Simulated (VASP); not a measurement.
# YTlO2 (R-3m) in VASP: further runs, part 2 of 2

VASP 6.6.1. The steps go on from the part before.

### 3 Relaxation of cell and atoms, PBEsol

This run uses another cell than the first one, of 17.29 Å³/atom.

INCAR reads:

```
PREC = Accurate
ENCUT = 600
EDIFF = 1E-6
ISMEAR = 0
SIGMA = 0.02
LREAL = F
LASPH = T
NELM = 100
ALGO = Normal
ISIF = 3
LWAVE = F
LCHARG = F
GGA = PS
IBRION = 2
NSW = 70
EDIFFG = -0.005
```

KPOINTS reads:

```
regular mesh
0
Gamma
  9 9 9
```

POSCAR reads:

```
YTlO2
1.0
    1.7515395650      1.0112518393      6.5085974139
   -1.7515395650      1.0112518393      6.5085974139
    0.0000000000     -2.0225036787      6.5085974139
Y Tl O
1 1 2
Direct
    0.5000000000      0.5000000000      0.5000000000
    0.0000000000      0.0000000000      0.0000000000
    0.7762707628      0.7762707628      0.7762707628
    0.2237292372      0.2237292372      0.2237292372
```

Potentials or basis: VASP PAW PBE potentials, release 64 (Y_sv, Tl_d, O).

The run is started by

```sh
cat potpaw_PBE.64/Y_sv/POTCAR potpaw_PBE.64/Tl_d/POTCAR potpaw_PBE.64/O/POTCAR > POTCAR
mpirun -np 1 vasp_std > vasp.out
```

OUTCAR:

```text
PREC = Accurate
   ENCUT = 600
   EDIFF = 1E-6
   ISMEAR = 0
   LREAL = F
   LASPH = T
   NELM = 100
   ISIF = 3
   GGA = PS
   IBRION = 2
   NSW = 70
   EDIFFG = -0.005

 ion  position               nearest neighbor table
   1  0.500  0.500  0.500-   4 2.31   3 2.31   4 2.31   4 2.31   3 2.31   3 2.31   2 3.83   2 3.83
                             2 3.83   2 3.83   2 3.83   2 3.83
   2  0.000  0.000  0.000-   3 2.94   4 2.94   3 2.94   3 2.94   4 2.94   4 2.94   1 3.83   1 3.83
                             1 3.83   1 3.83   1 3.83   1 3.83
   3  0.776  0.776  0.776-   1 2.31   1 2.31   1 2.31   2 2.94   2 2.94   2 2.94
   4  0.224  0.224  0.224-   1 2.31   1 2.31   1 2.31   2 2.94   2 2.94   2 2.94

  LATTYP: Found a trigonal (rhomboedric) cell.
 ALAT       =     6.8155969237
 COS(alpha) =     0.8679123836

  Lattice vectors:

 A1 = (   1.7515395650,   1.0112518393,   6.5085974139)
 A2 = (  -1.7515395650,   1.0112518393,   6.5085974139)
 A3 = (   0.0000000000,  -2.0225036787,   6.5085974139)

Analysis of symmetry for initial positions (statically):
=====================================================================
 Subroutine PRICEL returns:
 Original cell was already a primitive cell.

 Routine SETGRP: Setting up the symmetry group for a
[... 180 lines left out ...]
  -------------------------------------------------------------------------------------
  Total       -1.9622235     -1.9622235     -1.8772074      0.0000000      0.0000000     -0.0000000
  in kB      -45.4507569    -45.4507569    -43.4815393      0.0000000      0.0000000     -0.0000000
  external PRESSURE =     -44.7943511 kB  Pullay stress =       0.0000000 kB
[... 139 lines left out ...]
--------------------------------------- Ionic step        5  -------------------------------------------

 number of electron      36.0000000 magnetization

 Free energy of the ion-electron system (eV)
  ---------------------------------------------------
  ext. energy  EPLUGINS =         0.00000000
  ---------------------------------------------------
  free energy    TOTEN  =       -29.51617541 eV

  energy without entropy =      -29.51617541  energy(sigma->0) =      -29.51617541

 E-fermi :   3.9048     XC(G=0): -10.8655

 val. band max:        3.7887296953   @ k =   0.4444   0.4444   0.4444
 cond. band min:       5.4676712641   @ k =  -0.4444   0.4444   0.0000
 fundamental gap:      1.6789415688
 Fermi energy:         3.9047591438

 k-point     1 :       0.0000    0.0000    0.0000
  band No.  band energies     occupation
      1     -36.2271      2.00000
      2     -16.9060      2.00000
      3     -15.9781      2.00000
      4     -15.9781      2.00000
      5     -12.6870      2.00000
      6     -11.3253      2.00000
[... 589 lines left out ...]
     21       9.6151      0.00000
     22      10.1562      0.00000

 [... further k-points ...]

------------------------ aborting loop because EDIFF is reached ----------------------------------------

  FORCE on cell =-STRESS in cart. coord.  units (eV):
  Direction    XX          YY          ZZ          XY          YZ          ZX
  --------------------------------------------------------------------------------------
  -------------------------------------------------------------------------------------
  Total        0.0126598      0.0126598      0.0113081      0.0000000     -0.0000000      0.0000000
  in kB        0.3082726      0.3082726      0.2753569      0.0000000     -0.0000000      0.0000000
  external PRESSURE =       0.2973007 kB  Pullay stress =       0.0000000 kB
[... 19 lines left out ...]
  FREE ENERGIE OF THE ION-ELECTRON SYSTEM (eV)
  ---------------------------------------------------
  free  energy   TOTEN  =       -29.5161754068 eV

  energy  without entropy=      -29.5161754068  energy(sigma->0) =      -29.51617541

 reached required accuracy - stopping structural energy minimisation
```

OSZICAR:

```text
N       E                     dE             d eps       ncg     rms          rms(c)
DAV:   1     0.242704279788E+03    0.24270E+03   -0.21180E+04  3756   0.178E+03
DAV:   2    -0.190883594857E+02   -0.26179E+03   -0.25449E+03  4554   0.385E+02
DAV:   3    -0.347575532453E+02   -0.15669E+02   -0.15620E+02  5534   0.852E+01
[... 49 lines left out ...]
DAV:   3    -0.295165456434E+02    0.16509E-02   -0.32418E-03  4954   0.441E-01    0.157E-01
DAV:   4    -0.295161572154E+02    0.38843E-03   -0.15733E-03  6148   0.264E-01    0.136E-01
DAV:   5    -0.295161802186E+02   -0.23003E-04   -0.13682E-04  4262   0.839E-02    0.522E-02
DAV:   6    -0.295161752231E+02    0.49955E-05   -0.10355E-04  6534   0.623E-02    0.108E-02
DAV:   7    -0.295161754068E+02   -0.18369E-06   -0.50358E-06  4100   0.166E-02
   5 F= -.29516175E+02 E0= -.29516175E+02  d E =-.441282E-02
```

It took 14 min on 1 thread of Intel Xeon 6975P-C (Granite Rapids), shared host; peak memory 0.62 GiB.

What came out:

```
Free energy                           : -29.5162 eV
Relaxed volume                        : 16.45 Å³/atom
Relaxed cell                          : a = 6.676 Å, b = 6.676 Å, c = 6.676 Å, α = 29.98°, β = 29.98°, γ = 29.98°
Space group after relaxing (to 0.1 Å) : R-3m (No. 166)
Energy gained by relaxing             : 11.9 meV/atom
Ionic steps                           : 5
Pressure after relaxing               : 0.0 GPa
Largest force after relaxing          : 0.004 eV/Å
Band gap on the k mesh                : 1.68 eV (least direct gap 1.91 eV)
```

Forces in eV/Å, atoms in the order of the input:
```
Y    0.000  0.000  0.000
Tl   0.000  0.000  0.000
O    0.000  0.000 -0.004
O    0.000  0.000  0.004
```

The path:
| step | energy change (eV) | largest force (eV/Å) | pressure (GPa) | volume (Å³) |
| --- | --- | --- | --- | --- |
| 1 | 0.0000 | 0.1108 | -4.48 | 69.17 |
| 2 | -0.0247 | 0.4001 | 3.16 | 64.44 |
| 3 | -0.0430 | 0.1886 | -0.10 | 66.24 |
| 4 | -0.0461 | 0.1037 | -0.03 | 66.04 |
| 5 | -0.0474 | 0.0037 | 0.03 | 65.80 |

Final structure:
```
Y Tl O
1.0
     1.72664    0.99688    6.37101
    -1.72664    0.99688    6.37101
     0.00000   -1.99375    6.37101
Y Tl O
1 1 2
Direct
  0.50000 0.50000 0.50000
  0.00000 0.00000 0.00000
  0.77550 0.77550 0.77550
  0.22450 0.22450 0.22450
```

Levels at points of the mesh, in eV from the valence-band top:
```tsv
k point	band 16	band 17	band 18	band 19	band 20	band 21
(0.00, 0.00, 0.00)	-1.87	-0.88	-0.88	4.31	5.60	5.60
```

Caveat: the PAW data sets were made with another functional, which shifts forces and pressure a little; spin-orbit coupling is left out, which moves the levels of the heavy elements. A k mesh can miss the band edges.
